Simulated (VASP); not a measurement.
# GaP (F-43m) in VASP: single point with HSE06

Aim: the single point of GaP with HSE06.

All numbers are computed with VASP 6.6.1; they aren't measurements. Logs are shortened: lines on timing, memory, paths and dates and some standing lists are left out, and cuts for length are marked.

**The experiment to reproduce.**

From “Stacking defects in GaP nanowires: Electronic structure and optical properties”, 2018, arxiv:1810.01194, for a bulk crystal of GaP at 10 K: band gap 2.34 eV (indirect).

The runs below are set against these values where they give the same quantity.

## (1) The cell of the first run

Symmetry: F-43m, No. 216, cubic system. The conventional cell has a = 5.451 Å, b = 5.451 Å, c = 5.451 Å, α = 90.00°, β = 90.00°, γ = 90.00°. Within 3.1 Å of Ga (site symmetry -43m) lie 4 P at 2.36 Å. P (site symmetry -43m) has 4 Ga at 2.36 Å within 3.1 Å.

## (2) Single point, HSE06

The input, POSCAR:

```
GaP
1.0
    0.0000000000      2.7252500000      2.7252500000
    2.7252500000      0.0000000000      2.7252500000
    2.7252500000      2.7252500000      0.0000000000
Ga P
1 1
Direct
    0.0000000000      0.0000000000      0.0000000000
    0.2500000000      0.2500000000      0.2500000000
```

The input, INCAR.step1:

```
SYSTEM = GaP
ALGO = Normal ; EDIFF = 1E-5
ENCUT = 520 ; GGA = PE
ISIF = 2 ; ISMEAR = 0
LASPH = .TRUE. ; LREAL = .FALSE.
LUSENCCL = .FALSE. ; LWAVE = .TRUE.
NBANDS = 16 ; NELM = 60
PREC = Accurate ; SIGMA = 0.01
```

The input, INCAR.step2:

```
SYSTEM = GaP
ALGO = Normal ; EDIFF = 1E-6
ENCUT = 520 ; GGA = PE
HFSCREEN = 0.2079 ; ISIF = 2
ISMEAR = 0 ; ISTART = 1
LASPH = .TRUE. ; LCHARG = .TRUE.
LELF = .TRUE. ; LHFCALC = .TRUE.
LREAL = .FALSE. ; LUSENCCL = .FALSE.
LVHAR = .TRUE. ; LWAVE = .FALSE.
NBANDS = 16 ; NELM = 60
PREC = Accurate ; PRECFOCK = Normal
SIGMA = 0.01
```

The input, KPOINTS:

```
k-points
0
G
  6 6 6
  0 0 0
```

Potentials or basis: VASP PAW PBE potentials, release 64 (Ga_d, P).

The run is started by

```sh
$ cat potpaw_PBE.64/Ga_d/POTCAR potpaw_PBE.64/P/POTCAR > POTCAR
$ cp INCAR.step1 INCAR
$ mpirun -np 1 vasp_std > vasp.out
$ cp INCAR.step2 INCAR
$ mpirun -np 1 vasp_std > vasp.out
```

OUTCAR:

```text
SYSTEM = GaP
   EDIFF = 1E-6
   ENCUT = 520
   GGA = PE
   HFSCREEN = 0.2079
   ISIF = 2
   ISMEAR = 0
   ISTART = 1
   LASPH = .TRUE.
   LHFCALC = .TRUE.
   LREAL = .FALSE.
   NELM = 60
   PREC = Accurate
   PRECFOCK = Normal

 ion  position               nearest neighbor table
   1  0.000  0.000  0.000-   2 2.36   2 2.36   2 2.36   2 2.36
   2  0.250  0.250  0.250-   1 2.36   1 2.36   1 2.36   1 2.36

  LATTYP: Found a face centered cubic cell.
 ALAT       =     5.4505000000

  Lattice vectors:

 A1 = (   0.0000000000,   2.7252500000,   2.7252500000)
 A2 = (   2.7252500000,   0.0000000000,   2.7252500000)
 A3 = (   2.7252500000,   2.7252500000,   0.0000000000)

Analysis of symmetry for initial positions (statically):
=====================================================================
 Subroutine PRICEL returns:
 Original cell was already a primitive cell.

 Routine SETGRP: Setting up the symmetry group for a
 face centered cubic supercell.

 Subroutine GETGRP returns: Found 24 space group operations
 (whereof 24 operations were pure point group operations)
 out of a pool of 48 trial point group operations.

The static configuration has the point symmetry T_d .

Analysis of symmetry for dynamics (positions and initial velocities):
=====================================================================
 Subroutine PRICEL returns:
 Original cell was already a primitive cell.

 Routine SETGRP: Setting up the symmetry group for a
 face centered cubic supercell.

 Subroutine GETGRP returns: Found 24 space group operations
 (whereof 24 operations were pure point group operations)
 out of a pool of 48 trial point group operations.

The dynamic configuration has the point symmetry T_d .

 Subroutine INISYM returns: Found 24 space group operations
 (whereof 24 operations are pure point group operations),
 and found     1 'primitive' translations

----------------------------------------------------------------------------------------

                                     Primitive cell

  volume of cell :      40.4808

  direct lattice vectors                    reciprocal lattice vectors
     0.000000000  2.725250000  2.725250000    -0.183469406  0.183469406  0.183469406
     2.725250000  0.000000000  2.725250000     0.183469406 -0.183469406  0.183469406
     2.725250000  2.725250000  0.000000000     0.183469406  0.183469406 -0.183469406

  length of vectors
     3.854085511  3.854085511  3.854085511     0.317778334  0.317778334  0.317778334

  position of ions in fractional coordinates (direct lattice)
     0.000000000  0.000000000  0.000000000
     0.250000000  0.250000000  0.250000000

  ion indices of the primitive-cell ions
   primitive index   ion index
                 1           1
                 2           2

----------------------------------------------------------------------------------------

 KPOINTS: k-points

Automatic generation of k-mesh.
 Grid dimensions read from file:
 generate k-points for:    6    6    6

 Generating k-lattice:

  Cartesian coordinates                     Fractional coordinates (reciprocal lattice)
    -0.030578234  0.030578234  0.030578234     0.166666667  0.000000000  0.000000000
     0.030578234 -0.030578234  0.030578234     0.000000000  0.166666667  0.000000000
     0.030578234  0.030578234 -0.030578234     0.000000000  0.000000000  0.166666667

  Length of vectors
     0.052963056  0.052963056  0.052963056

  Shift w.r.t. Gamma in fractional coordinates (k-lattice)
     0.000000000  0.000000000  0.000000000

 Subroutine IBZKPT returns following result:
 ===========================================

 Found     16 irreducible k-points:

 Following reciprocal coordinates:
            Coordinates               Weight
  0.000000  0.000000  0.000000      1.000000
  0.166667  0.000000  0.000000      8.000000
  0.333333  0.000000  0.000000      8.000000
  0.500000  0.000000  0.000000      4.000000
  0.166667  0.166667  0.000000      6.000000
  0.333333  0.166667  0.000000     24.000000
[... 8 lines left out ...]
 -0.333333  0.333333  0.166667     24.000000
 -0.333333  0.500000  0.166667     12.000000
   k-points           NKPTS =     16   k-points in BZ     NKDIM =    216   number of bands    NBANDS=     16
   number of dos      NEDOS =    301   number of ions     NIONS =      2
   total plane-waves  NPLWV =  27000
   dimension x,y,z NGX =    30 NGY =   30 NGZ =   30
   dimension x,y,z NGXF=    60 NGYF=   60 NGZF=   60
   ions per type =               1   1
   NGX,Y,Z   is equivalent  to a cutoff of  12.94, 12.94, 12.94 a.u.
   NGXF,Y,Z  is equivalent  to a cutoff of  25.88, 25.88, 25.88 a.u.
 SYSTEM =  GaP
   PREC   = accura    normal or accurate (medium, high low for compatibility)
   ISTART =      1    job   : 0-new  1-cont  2-samecut
   ICHARG =      0    charge: 1-file 2-atom 10-const
   ISPIN  =      1    spin polarized calculation?
   LNONCOLLINEAR =      F non collinear calculations
   LSORBIT =      F    spin-orbit coupling
   LASPH  =      T    aspherical Exc in radial PAW
   ENCUT  =  520.0 eV  38.22 Ry    6.18 a.u.   7.17  7.17  7.17*2*pi/ulx,y,z
   NELM   =     60;   NELMIN=  2; NELMDL=  0     # of ELM steps
   EDIFF  = 0.1E-05   stopping-criterion for ELM
   LREAL  =      F    real-space projection
   EDIFFG = 0.1E-04   stopping-criterion for IOM
   NSW    =      0    number of steps for IOM
   IBRION =     -1    ionic relax: 0-MD 1-quasi-New 2-CG
   NFREE  =      0    steps in history (QN), initial steepest desc. (CG)
   ISIF   =      2    stress and relaxation
   ISYM   =      3    0-nonsym 1-usesym 2-fastsym
   POTIM  = 0.5000    time-step for ionic-motion
   TEBEG  =    0.0;   TEEND  =   0.0 temperature during run
   PSTRESS=    0.0 pullay stress
   NELECT =      18.0000    total number of electrons
   NUPDOWN=      -1.0000    fix difference up-down
   EMIN   =  10.00;   EMAX   =-10.00  energy-range for DOS
   EFERMI =   0.00;   METHOD = LEGACY
   ISMEAR =     0;   SIGMA  =   0.01  broadening in eV -4-tet -1-fermi 0-gaus
   EFERMI_NEDOS =   21; number of points for ismear=-14 and -15
   IALGO  =     38    algorithm
   IMIX   =      1    mixing-type and parameters
     AMIX     =   0.40;   BMIX     =  1.00
     AMIX_MAG =   1.60;   BMIX_MAG =  1.00
  volume/ion in A,a.u.               =      20.24       136.59
  Fermi-wavevector in a.u.,A,eV,Ry     =   1.249538  2.361284 21.243377  1.561344
  Thomas-Fermi vector in A             =   2.383574
   LORBIT       =      0    0 simple, 1 ext, 2 COOP (PROOUT), +10 PAW based schemes
   GGA     = PE    functional components
   LHFCALC =     T    Hartree Fock is set to
   PRECFOCK=normal    Normal, Fast or Accurate (Low or Medium for compatibility)
   ENCUT4O =  -1.0   cutoff for four orbital integrals eV
   NKREDX  =     1    reduce k-point grid by
   NKREDY  =     1    reduce k-point grid by
   NKREDZ  =     1    reduce k-point grid by
   AEXX    =    0.2500 exact exchange contribution
   HFSCREEN=    0.2079 screening length (either q_TF or 0.3 A-1)
   HFSCREENC=   0.2079 screening length for correlation (either q_TF or 0.3 A-1)
   ENCUTFOCK=  -1.0 apply spherical cutoff to Coloumb kernel
   IVDW    =     0    specifies the selected vdW correction
   LEPSILON=     F    determine dielectric tensor
   LRPA    =     F    only Hartree local field effects (RPA)
 non-spin polarized calculation
 Gauss-broadening in eV      SIGMA  =   0.01
  energy-cutoff  :      520.00
  volume of cell :       40.48
 maximum number of plane-waves:      1113
 NGX is ok and might be reduce to    30
  NGX = 24; NGY = 24; NGZ = 24

 number of electron      17.9999988 magnetization

 Free energy of the ion-electron system (eV)
  ---------------------------------------------------
  ext. energy  EPLUGINS =         0.00000000
  ---------------------------------------------------
  free energy    TOTEN  =       -10.78000866 eV

  energy without entropy =      -10.78000866  energy(sigma->0) =      -10.78000866

 E-fermi :   4.3303     XC(G=0):  -8.1563

 val. band max:        4.2155854119   @ k =   0.0000   0.0000   0.0000
 cond. band min:       6.5080727000   @ k =   0.5000   0.5000   0.0000
 fundamental gap:      2.2924872880
 Fermi energy:         4.3303381395

 k-point     1 :       0.0000    0.0000    0.0000
  band No.  band energies     occupation
      1     -12.8384      2.00000
      2     -12.8384      2.00000
      3     -12.8384      2.00000
      4     -12.7374      2.00000
      5     -12.7374      2.00000
      6      -9.5646      2.00000
[... 8 lines left out ...]
     15      15.1181      0.00000
     16      15.1181      0.00000

 k-point     2 :       0.1667    0.0000    0.0000
  band No.  band energies     occupation
      1     -12.8533      2.00000
      2     -12.8312      2.00000
      3     -12.8312      2.00000
      4     -12.7374      2.00000
      5     -12.7374      2.00000
      6      -9.1830      2.00000
[... 8 lines left out ...]
     15      14.2162      0.00000
     16      15.3643      0.00000

 k-point     3 :       0.3333    0.0000    0.0000
  band No.  band energies     occupation
      1     -12.8819      2.00000
      2     -12.8193      2.00000
      3     -12.8193      2.00000
      4     -12.7348      2.00000
      5     -12.7348      2.00000
      6      -8.1600      2.00000
[... 8 lines left out ...]
     15      14.9764      0.00000
     16      14.9764      0.00000

 k-point     4 :       0.5000    0.0000    0.0000
  band No.  band energies     occupation
      1     -12.8957      2.00000
      2     -12.8148      2.00000
      3     -12.8148      2.00000
      4     -12.7319      2.00000
      5     -12.7319      2.00000
      6      -7.3374      2.00000
[... 8 lines left out ...]
     15      17.2127      0.00000
     16      17.2127      0.00000
[... 172 lines left out ...]
 k-point    14 :       0.5000    0.3333    0.1667
  band No.  band energies     occupation
      1     -12.9027      2.00000
      2     -12.8065      2.00000
      3     -12.7965      2.00000
      4     -12.7501      2.00000
      5     -12.7281      2.00000
      6      -7.3157      2.00000
[... 8 lines left out ...]
     15      17.3473      0.00000
     16      18.9153      0.00000

 k-point    15 :      -0.3333    0.3333    0.1667
  band No.  band energies     occupation
      1     -12.9070      2.00000
      2     -12.8065      2.00000
      3     -12.7901      2.00000
      4     -12.7475      2.00000
      5     -12.7309      2.00000
      6      -6.6160      2.00000
[... 8 lines left out ...]
     15      18.0309      0.00000
     16      18.3473      0.00000

 k-point    16 :      -0.3333    0.5000    0.1667
  band No.  band energies     occupation
      1     -12.9176      2.00000
      2     -12.7966      2.00000
      3     -12.7818      2.00000
      4     -12.7568      2.00000
      5     -12.7259      2.00000
      6      -6.2911      2.00000
[... 8 lines left out ...]
     15      17.5089      0.00000
     16      19.2711      0.00000

------------------------ aborting loop because EDIFF is reached ----------------------------------------

  FORCE on cell =-STRESS in cart. coord.  units (eV):
  Direction    XX          YY          ZZ          XY          YZ          ZX
  --------------------------------------------------------------------------------------
  -------------------------------------------------------------------------------------
  Total        0.1432587      0.1432587      0.1432587     -0.0000000     -0.0000000     -0.0000000
  in kB        5.6699915      5.6699915      5.6699915     -0.0000000     -0.0000000     -0.0000000
  external PRESSURE =       5.6699915 kB  Pullay stress =       0.0000000 kB

 VOLUME and BASIS-vectors are now :
 -----------------------------------------------------------------------------
  energy-cutoff  :      520.00
  volume of cell :       40.48
      direct lattice vectors                 reciprocal lattice vectors
     0.000000000  2.725250000  2.725250000    -0.183469406  0.183469406  0.183469406
     2.725250000  0.000000000  2.725250000     0.183469406 -0.183469406  0.183469406
     2.725250000  2.725250000  0.000000000     0.183469406  0.183469406 -0.183469406

 POSITION                                       TOTAL-FORCE (eV/Angst)
 -----------------------------------------------------------------------------------
      0.00000      0.00000      0.00000        -0.000000     -0.000000     -0.000000
      1.36262      1.36262      1.36262         0.000000      0.000000      0.000000
 -----------------------------------------------------------------------------------
    total drift:                               -0.000039     -0.000037     -0.000028

  FREE ENERGIE OF THE ION-ELECTRON SYSTEM (eV)
  ---------------------------------------------------
  free  energy   TOTEN  =       -10.7800086632 eV

  energy  without entropy=      -10.7800086632  energy(sigma->0) =      -10.78000866
```

It took 24 min on 1 × NVIDIA H100 80GB with 1 thread of AMD EPYC 7R13 (Zen 3), shared host; peak memory 1.2 GiB.

What came out:

| Property | Result |
| --- | --- |
| Free energy | -10.7800 eV |
| Pressure | 0.6 GPa |
| Band gap on the k mesh | 2.29 eV (least direct gap 2.80 eV) |

Levels at points of the mesh, in eV from the valence-band top:
```
           k point  band 5  band 6  band 7  band 8  band 9  band 10  band 11  band 12  band 13  band 14
(0.00, 0.00, 0.00)  -16.95  -13.78    0.00    0.00    0.00     2.80     4.77     4.77     4.77     9.86
(0.50, 0.00, 0.00)  -16.95  -11.55   -7.23   -1.21   -1.21     2.51     5.62     5.62     9.26    12.15
(0.50, 0.50, 0.00)  -16.93  -10.58   -7.33   -2.92   -2.92     2.29     2.56    12.06    12.06    12.57
```

Caveat: the PAW data sets were made with another functional, which shifts forces and pressure a little.

## (3) Comparison with measurements

Step 2. Measured gap of GaP: 2.34 eV (indirect; 10 K; quoted in “Stacking defects in GaP nanowires: Electronic structure and optical properties”, 2018, arxiv:1810.01194). This calculation gives 2.29 eV (-0.05 eV). Spin-orbit coupling on Ga is left out. The value is that of HSE06 on a finite k mesh, which can miss the band edges, without temperature or zero-point motion.
